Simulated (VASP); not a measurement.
# Cu3Rh (I4/mmm) in VASP: a series of runs, part 2 of 2

VASP 6.6.1. The steps go on from the part before.

### Step 3. Single point, PBEsol (12.64 Å³/atom)

This run uses another cell than the first one, of 12.64 Å³/atom.

Contents of INCAR:

```
SYSTEM = Cu3Rh
  PREC = Accurate
  ENCUT = 520
  EDIFF = 1E-6
  ISMEAR = -1
  SIGMA = 0.05
  LREAL = .FALSE.
  LASPH = .TRUE.
  NELM = 100
  ALGO = Fast
  ISIF = 2
  LWAVE = .FALSE.
  LCHARG = .FALSE.
  GGA = PS
  NBANDS = 32
```

Contents of KPOINTS:

```
Automatic mesh
0
G
  10 10 10
  0 0 0
```

Contents of POSCAR:

```
Cu3Rh
1.0
   -1.8615661201      1.8615661201      3.6480101179
    1.8615661201     -1.8615661201      3.6480101179
    1.8615661201      1.8615661201     -3.6480101179
Rh Cu
1 3
Direct
    0.0000000000      0.0000000000      0.0000000000
    0.5000000000      0.5000000000      0.0000000000
    0.2500000000      0.7500000000      0.5000000000
    0.7500000000      0.2500000000      0.5000000000
```

Potentials or basis: VASP PAW PBE potentials, release 64 (Rh_pv, Cu).

The run is started by

```console
> cat potpaw_PBE.64/Rh_pv/POTCAR potpaw_PBE.64/Cu/POTCAR > POTCAR
> mpirun -np 1 vasp_std > vasp.out
```

OUTCAR:

```text
SYSTEM = Cu3Rh
   PREC = Accurate
   ENCUT = 520
   EDIFF = 1E-6
   ISMEAR = -1
   LREAL = .FALSE.
   LASPH = .TRUE.
   NELM = 100
   ISIF = 2
   GGA = PS

 ion  position               nearest neighbor table
   1  0.000  0.000  0.000-   4 2.61   3 2.61   3 2.61   4 2.61   3 2.61   4 2.61   4 2.61   3 2.61
                             2 2.63   2 2.63   2 2.63   2 2.63
   2  0.500  0.500  0.000-   3 2.61   4 2.61   3 2.61   4 2.61   3 2.61   4 2.61   3 2.61   4 2.61
                             1 2.63   1 2.63   1 2.63   1 2.63
   3  0.250  0.750  0.500-   1 2.61   2 2.61   1 2.61   2 2.61   1 2.61   2 2.61   1 2.61   2 2.61
                             4 2.63   4 2.63   4 2.63   4 2.63
   4  0.750  0.250  0.500-   2 2.61   1 2.61   1 2.61   2 2.61   1 2.61   2 2.61   2 2.61   1 2.61
                             3 2.63   3 2.63   3 2.63   3 2.63

  LATTYP: Found a body centered tetragonal cell.
 ALAT       =     3.7231322402
 C/A-ratio  =     1.9596457405

  Lattice vectors:

 A1 = (  -1.8615661201,   1.8615661201,   3.6480101179)
 A2 = (   1.8615661201,  -1.8615661201,   3.6480101179)
 A3 = (   1.8615661201,   1.8615661201,  -3.6480101179)

Analysis of symmetry for initial positions (statically):
=====================================================================
 Subroutine PRICEL returns:
 Original cell was already a primitive cell.

 Routine SETGRP: Setting up the symmetry group for a
 body centered tetragonal supercell.

 Subroutine GETGRP returns: Found 16 space group operations
 (whereof 16 operations were pure point group operations)
 out of a pool of 16 trial point group operations.

The static configuration has the point symmetry D_4h.

Analysis of symmetry for dynamics (positions and initial velocities):
=====================================================================
 Subroutine PRICEL returns:
 Original cell was already a primitive cell.

 Routine SETGRP: Setting up the symmetry group for a
 body centered tetragonal supercell.

[... 121 lines left out ...]
   EMIN   =  10.00;   EMAX   =-10.00  energy-range for DOS
   EFERMI =   0.00;   METHOD = LEGACY
   ISMEAR =    -1;   SIGMA  =   0.05  broadening in eV -4-tet -1-fermi 0-gaus
   EFERMI_NEDOS =   21; number of points for ismear=-14 and -15
   IALGO  =     68    algorithm
   IMIX   =      4    mixing-type and parameters
     AMIX     =   0.40;   BMIX     =  1.00
     AMIX_MAG =   1.60;   BMIX_MAG =  1.00
  volume/ion in A,a.u.               =      12.64        85.31
  Fermi-wavevector in a.u.,A,eV,Ry     =   1.608907  3.040393 35.219790  2.588582
  Thomas-Fermi vector in A             =   2.704702
   LORBIT       =      0    0 simple, 1 ext, 2 COOP (PROOUT), +10 PAW based schemes
   GGA     = PS    functional components
   LHFCALC =     F    Hartree Fock is set to
   AEXX    =    0.0000 exact exchange contribution
   IVDW    =     0    specifies the selected vdW correction
   LEPSILON=     F    determine dielectric tensor
   LRPA    =     F    only Hartree local field effects (RPA)
 non-spin polarized calculation
 RMM-DIIS sequential band-by-band and
  energy-cutoff  :      520.00
  volume of cell :       50.57
 maximum number of plane-waves:      1378
 NGX is ok and might be reduce to    36
   NGX = 17   NGY = 17   NGZ = 17

 number of electron      47.9999996 magnetization

 Free energy of the ion-electron system (eV)
  ---------------------------------------------------
  ext. energy  EPLUGINS =         0.00000000
  ---------------------------------------------------
  free energy    TOTEN  =       -20.76439193 eV

  energy without entropy =      -20.74025138  energy(sigma->0) =      -20.75232166

 E-fermi :   7.8628     XC(G=0): -13.0942

 val. band max:        7.8530900366   @ k =  -0.2000  -0.2000   0.1000
 cond. band min:       7.8673233393   @ k =   0.5000   0.5000   0.0000
 fundamental gap:      0.0142333027
 Fermi energy:         7.8628176821

 k-point     1 :       0.0000    0.0000    0.0000
  band No.  band energies     occupation
      1     -37.8064      2.00000
      2     -37.8064      2.00000
      3     -37.6605      2.00000
      4      -0.6280      2.00000
      5       3.2143      2.00000
      6       3.6659      2.00000
[... 829 lines left out ...]
     31      17.9082      0.00000
     32      21.7392      0.00000

 [... further k-points ...]
[... 5 lines left out ...]
  --------------------------------------------------------------------------------------
  -------------------------------------------------------------------------------------
  Total       -2.6455189     -2.6455189     -2.7916087      0.0000000     -0.0000000      0.0000000
  in kB      -83.8201618    -83.8201618    -88.4488439      0.0000000     -0.0000000      0.0000000
  external PRESSURE =     -85.3630559 kB  Pullay stress =       0.0000000 kB

 VOLUME and BASIS-vectors are now :
 -----------------------------------------------------------------------------
  energy-cutoff  :      520.00
  volume of cell :       50.57
      direct lattice vectors                 reciprocal lattice vectors
    -1.861566120  1.861566120  3.648010118     0.000000000  0.268591051  0.137061023
     1.861566120 -1.861566120  3.648010118     0.268591051  0.000000000  0.137061023
     1.861566120  1.861566120 -3.648010118     0.268591051  0.268591051  0.000000000

 POSITION                                       TOTAL-FORCE (eV/Angst)
 -----------------------------------------------------------------------------------
      0.00000      0.00000      0.00000        -0.000000      0.000000      0.000000
      0.00000      0.00000      3.64801        -0.000000      0.000000      0.000000
      1.86157      0.00000      1.82401        -0.000000      0.000000     -0.000000
      0.00000      1.86157      1.82401         0.000000     -0.000000     -0.000000
 -----------------------------------------------------------------------------------
    total drift:                               -0.000000      0.000000      0.000000

  FREE ENERGIE OF THE ION-ELECTRON SYSTEM (eV)
  ---------------------------------------------------
  free  energy   TOTEN  =       -20.7643919297 eV

  energy  without entropy=      -20.7402513827  energy(sigma->0) =      -20.75232166
```

OSZICAR:

```text
N       E                     dE             d eps       ncg     rms          rms(c)
DAV:   1     0.437950377492E+03    0.43795E+03   -0.23062E+04  7208   0.246E+03
DAV:   2     0.129586177849E+02   -0.42499E+03   -0.40358E+03  6560   0.472E+02
DAV:   3    -0.243709778726E+02   -0.37330E+02   -0.33593E+02  7456   0.170E+02
DAV:   4    -0.253642312863E+02   -0.99325E+00   -0.98826E+00  9792   0.329E+01
DAV:   5    -0.253796011857E+02   -0.15370E-01   -0.15368E-01  9712   0.347E+00    0.207E+01
RMM:   6    -0.292902901806E+02   -0.39107E+01   -0.57634E+01  7597   0.983E+01    0.208E+01
RMM:   7    -0.209302647112E+02    0.83600E+01   -0.15126E+01  7171   0.535E+01    0.262E+00
RMM:   8    -0.207860249971E+02    0.14424E+00   -0.90139E-01  7240   0.129E+01    0.147E+00
RMM:   9    -0.207831316541E+02    0.28933E-02   -0.17263E-01  7414   0.490E+00    0.123E+00
RMM:  10    -0.207659609594E+02    0.17171E-01   -0.56267E-02  7625   0.307E+00    0.518E-01
RMM:  11    -0.207642177039E+02    0.17433E-02   -0.16885E-02  7918   0.120E+00    0.182E-01
RMM:  12    -0.207642081079E+02    0.95960E-05   -0.44857E-03  8034   0.775E-01    0.605E-02
RMM:  13    -0.207644028676E+02   -0.19476E-03   -0.21143E-03  9638   0.291E-01    0.537E-02
RMM:  14    -0.207643864800E+02    0.16388E-04   -0.27208E-04  7899   0.190E-01    0.238E-02
RMM:  15    -0.207643994228E+02   -0.12943E-04   -0.10994E-04  9467   0.662E-02    0.266E-02
RMM:  16    -0.207643904567E+02    0.89661E-05   -0.39694E-05  7716   0.772E-02    0.379E-03
RMM:  17    -0.207643917091E+02   -0.12524E-05   -0.15028E-05  7486   0.244E-02    0.284E-03
RMM:  18    -0.207643919297E+02   -0.22058E-06   -0.28945E-06  4617   0.174E-02
   1 F= -.20764392E+02 E0= -.20752322E+02  d E =-.241405E-01
```

stdout:

```text
POSCAR found type information on POSCAR RhCu
 POSCAR found :  2 types and       4 ions
 scaLAPACK will be used
 -----------------------------------------------------------------------------
|                                                                             |
|                                                                             |
|     You enforced a specific xc type in the INCAR file but a different       |
|     I HOPE YOU KNOW WHAT YOU ARE DOING!                                     |
|                                                                             |
 -----------------------------------------------------------------------------

 LDA part: xc-table for (Slater+PW92), standard interpolation
 POSCAR, INCAR and KPOINTS ok, starting setup
 FFT: planning ... GRIDC
 FFT: planning ... GRID_SOFT
 FFT: planning ... GRID
 WAVECAR not read
 entering main loop
```

Run time: 9.5 min. Hardware: 1 thread of Intel Xeon 8259CL, shared host; peak memory 0.31 GiB.

Results:

```
Free energy            : -20.7644 eV
Pressure               : -8.5 GPa
Band gap on the k mesh : zero (bands 24 and 25 overlap by 0.27 eV)
```

Stress tensor (GPa, compression positive):
```
-8.38  0.00  0.00
 0.00 -8.38  0.00
 0.00  0.00 -8.84
```

Levels at points of the mesh, in eV from the Fermi level:
```csv
k point,band 20,band 21,band 22,band 23,band 24,band 25,band 26,band 27,band 28,band 29
"(0.00, 0.00, 0.00)",-0.73,-0.67,-0.53,-0.53,0.22,2.47,7.00,7.00,7.63,7.63
"(0.50, 0.00, 0.00)",-1.50,-1.34,-1.22,-0.69,-0.29,0.15,3.06,4.69,7.78,8.55
"(0.50, 0.50, 0.00)",-0.85,-0.54,-0.38,-0.37,-0.34,-0.04,0.00,1.80,5.42,5.56
"(0.50, 0.50, 0.50)",-1.26,-0.47,-0.07,-0.06,-0.06,0.15,2.06,2.06,8.39,8.54
```

Caveat: the cell stands under tension; the PAW data sets were made with another functional, which shifts forces and pressure a little.

### Step 4. Single point, PBEsol (12.89 Å³/atom)

This run uses another cell than the first one, of 12.89 Å³/atom.

Contents of INCAR:

```
SYSTEM = Cu3Rh
ALGO     = Fast           ! electronic algorithm
EDIFF    = 1E-7           ! SCF threshold, eV
ENCUT    = 520            ! plane-wave cutoff, eV
GGA      = PS             ! functional
ISIF     = 2              ! what is computed and relaxed
ISMEAR   = -1             ! smearing method
LASPH    = .TRUE.         ! aspherical terms in the spheres
LCHARG   = .TRUE.         ! write CHGCAR
LELF     = .TRUE.         ! ELF
LREAL    = .FALSE.        ! projectors in reciprocal space
LVHAR    = .TRUE.       
LWAVE    = .FALSE.        ! write WAVECAR
NBANDS   = 32             ! bands
NELM     = 100            ! most SCF steps
PREC     = Accurate       ! precision mode
SIGMA    = 0.05           ! smearing width, eV
```

Contents of KPOINTS:

```
k-points
0
G
  10 10 10
  0 0 0
```

Contents of POSCAR:

```
Cu3Rh
1.0
   -1.8734235489      1.8734235489      3.6712464776
    1.8734235489     -1.8734235489      3.6712464776
    1.8734235489      1.8734235489     -3.6712464776
Rh Cu
1 3
Direct
    0.0000000000      0.0000000000      0.0000000000
    0.5000000000      0.5000000000      0.0000000000
    0.2500000000      0.7500000000      0.5000000000
    0.7500000000      0.2500000000      0.5000000000
```

Potentials or basis: VASP PAW PBE potentials, release 64 (Rh_pv, Cu).

The run is started by

```console
> cat potpaw_PBE.64/Rh_pv/POTCAR potpaw_PBE.64/Cu/POTCAR > POTCAR
> mpirun -np 1 vasp_std > vasp.out
```

OUTCAR:

```text
SYSTEM = Cu3Rh
   EDIFF = 1E-7
   ENCUT = 520
   GGA = PS
   ISIF = 2
   ISMEAR = -1
   LASPH = .TRUE.
   LREAL = .FALSE.
   NELM = 100
   PREC = Accurate

 ion  position               nearest neighbor table
   1  0.000  0.000  0.000-   4 2.62   3 2.62   3 2.62   4 2.62   3 2.62   4 2.62   4 2.62   3 2.62
                             2 2.65   2 2.65   2 2.65   2 2.65
   2  0.500  0.500  0.000-   3 2.62   4 2.62   3 2.62   4 2.62   3 2.62   4 2.62   3 2.62   4 2.62
                             1 2.65   1 2.65   1 2.65   1 2.65
   3  0.250  0.750  0.500-   1 2.62   2 2.62   1 2.62   2 2.62   1 2.62   2 2.62   1 2.62   2 2.62
                             4 2.65   4 2.65   4 2.65   4 2.65
   4  0.750  0.250  0.500-   2 2.62   1 2.62   1 2.62   2 2.62   1 2.62   2 2.62   2 2.62   1 2.62
                             3 2.65   3 2.65   3 2.65   3 2.65

  LATTYP: Found a body centered tetragonal cell.
 ALAT       =     3.7468470978
 C/A-ratio  =     1.9596457404

  Lattice vectors:

 A1 = (  -1.8734235489,   1.8734235489,   3.6712464776)
 A2 = (   1.8734235489,  -1.8734235489,   3.6712464776)
 A3 = (   1.8734235489,   1.8734235489,  -3.6712464776)

[... 173 lines left out ...]
  ext. energy  EPLUGINS =         0.00000000
  ---------------------------------------------------
  free energy    TOTEN  =       -20.70571210 eV

  energy without entropy =      -20.68128526  energy(sigma->0) =      -20.69349868

 E-fermi :   7.6103     XC(G=0): -12.9809

 val. band max:        7.6032073739   @ k =   0.5000   0.5000   0.1000
 cond. band min:       7.6189380452   @ k =  -0.4000  -0.4000   0.3000
 fundamental gap:      0.0157306713
 Fermi energy:         7.6102759586

 k-point     1 :       0.0000    0.0000    0.0000
  band No.  band energies     occupation
      1     -38.0255      2.00000
      2     -38.0255      2.00000
      3     -37.8808      2.00000
      4      -0.7418      2.00000
      5       3.0828      2.00000
      6       3.5223      2.00000
[... 829 lines left out ...]
     31      17.5160      0.00000
     32      21.3336      0.00000

 [... further k-points ...]
[... 5 lines left out ...]
  --------------------------------------------------------------------------------------
  -------------------------------------------------------------------------------------
  Total       -3.5133690     -3.5133690     -3.6656782      0.0000000      0.0000000      0.0000000
  in kB     -109.2166539   -109.2166539   -113.9513406      0.0000000      0.0000000      0.0000000
  external PRESSURE =    -110.7948828 kB  Pullay stress =       0.0000000 kB

 VOLUME and BASIS-vectors are now :
 -----------------------------------------------------------------------------
  energy-cutoff  :      520.00
  volume of cell :       51.54
      direct lattice vectors                 reciprocal lattice vectors
    -1.873423549  1.873423549  3.671246478     0.000000000  0.266891062  0.136193525
     1.873423549 -1.873423549  3.671246478     0.266891062  0.000000000  0.136193525
     1.873423549  1.873423549 -3.671246478     0.266891062  0.266891062  0.000000000

 POSITION                                       TOTAL-FORCE (eV/Angst)
 -----------------------------------------------------------------------------------
      0.00000      0.00000      0.00000        -0.000000     -0.000000      0.000000
      0.00000      0.00000      3.67125        -0.000000     -0.000000      0.000000
      1.87342      0.00000      1.83562        -0.000000      0.000000     -0.000000
      0.00000      1.87342      1.83562         0.000000      0.000000     -0.000000
 -----------------------------------------------------------------------------------
    total drift:                               -0.000000      0.000000      0.000000

  FREE ENERGIE OF THE ION-ELECTRON SYSTEM (eV)
  ---------------------------------------------------
  free  energy   TOTEN  =       -20.7057120993 eV

  energy  without entropy=      -20.6812852582  energy(sigma->0) =      -20.69349868
```

stdout:

```text
POSCAR found type information on POSCAR RhCu
 POSCAR found :  2 types and       4 ions
 scaLAPACK will be used
 -----------------------------------------------------------------------------
|                                                                             |
|                                                                             |
|     You enforced a specific xc type in the INCAR file but a different       |
|     I HOPE YOU KNOW WHAT YOU ARE DOING!                                     |
|                                                                             |
 -----------------------------------------------------------------------------

 LDA part: xc-table for (Slater+PW92), standard interpolation
 POSCAR, INCAR and KPOINTS ok, starting setup
 FFT: planning ... GRIDC
 FFT: planning ... GRID_SOFT
 FFT: planning ... GRID
 WAVECAR not read
 entering main loop
WARNING in EDDRMM: call to ZHEGV failed, returncode =   8  4     32
```

Run time: 9.1 min. Hardware: 1 thread of Intel Xeon 8259CL, shared host; peak memory 0.31 GiB.

Results:

| Quantity | Value |
| --- | --- |
| Free energy | -20.7057 eV |
| Pressure | -11.1 GPa |
| Band gap on the k mesh | zero (bands 24 and 25 overlap by 0.26 eV) |

Stress tensor (GPa, compression positive):
```
-10.92   0.00   0.00
  0.00 -10.92   0.00
  0.00   0.00 -11.40
```

Caveat: the cell stands under tension; the PAW data sets were made with another functional, which shifts forces and pressure a little.

### Step 5. The runs side by side

| cell | further INCAR settings | gap on the mesh (eV) | pressure (GPa) |
| --- | --- | --- | --- |
| a = 4.470 Å, angles 131.1, 131.1, 71.6°, 4 atoms | ALGO = Fast; EDIFF = 1e-06; NBANDS = 32 | none | -5.5 |
| a = 4.499 Å, angles 131.1, 131.1, 71.6°, 4 atoms | ALGO = Fast; EDIFF = 1e-06; NBANDS = 32 | none | -8.5 |
| a = 4.527 Å, angles 131.1, 131.1, 71.6°, 4 atoms | ALGO = Fast; EDIFF = 1e-07; NBANDS = 32 | none | -11.1 |

Alike in all rows: task single point; level PBEsol; potentials or basis VASP PAW PBE potentials, release 64 (Rh_pv, Cu); no spin polarisation; k mesh 10 × 10 × 10; cutoff (eV) 520; smearing fermi-dirac 0.05 eV.

Caveats: the cell stands under tension; the PAW data sets were made with another functional, which shifts forces and pressure a little.

Absolute energies hang on the potentials; compare differences alone.
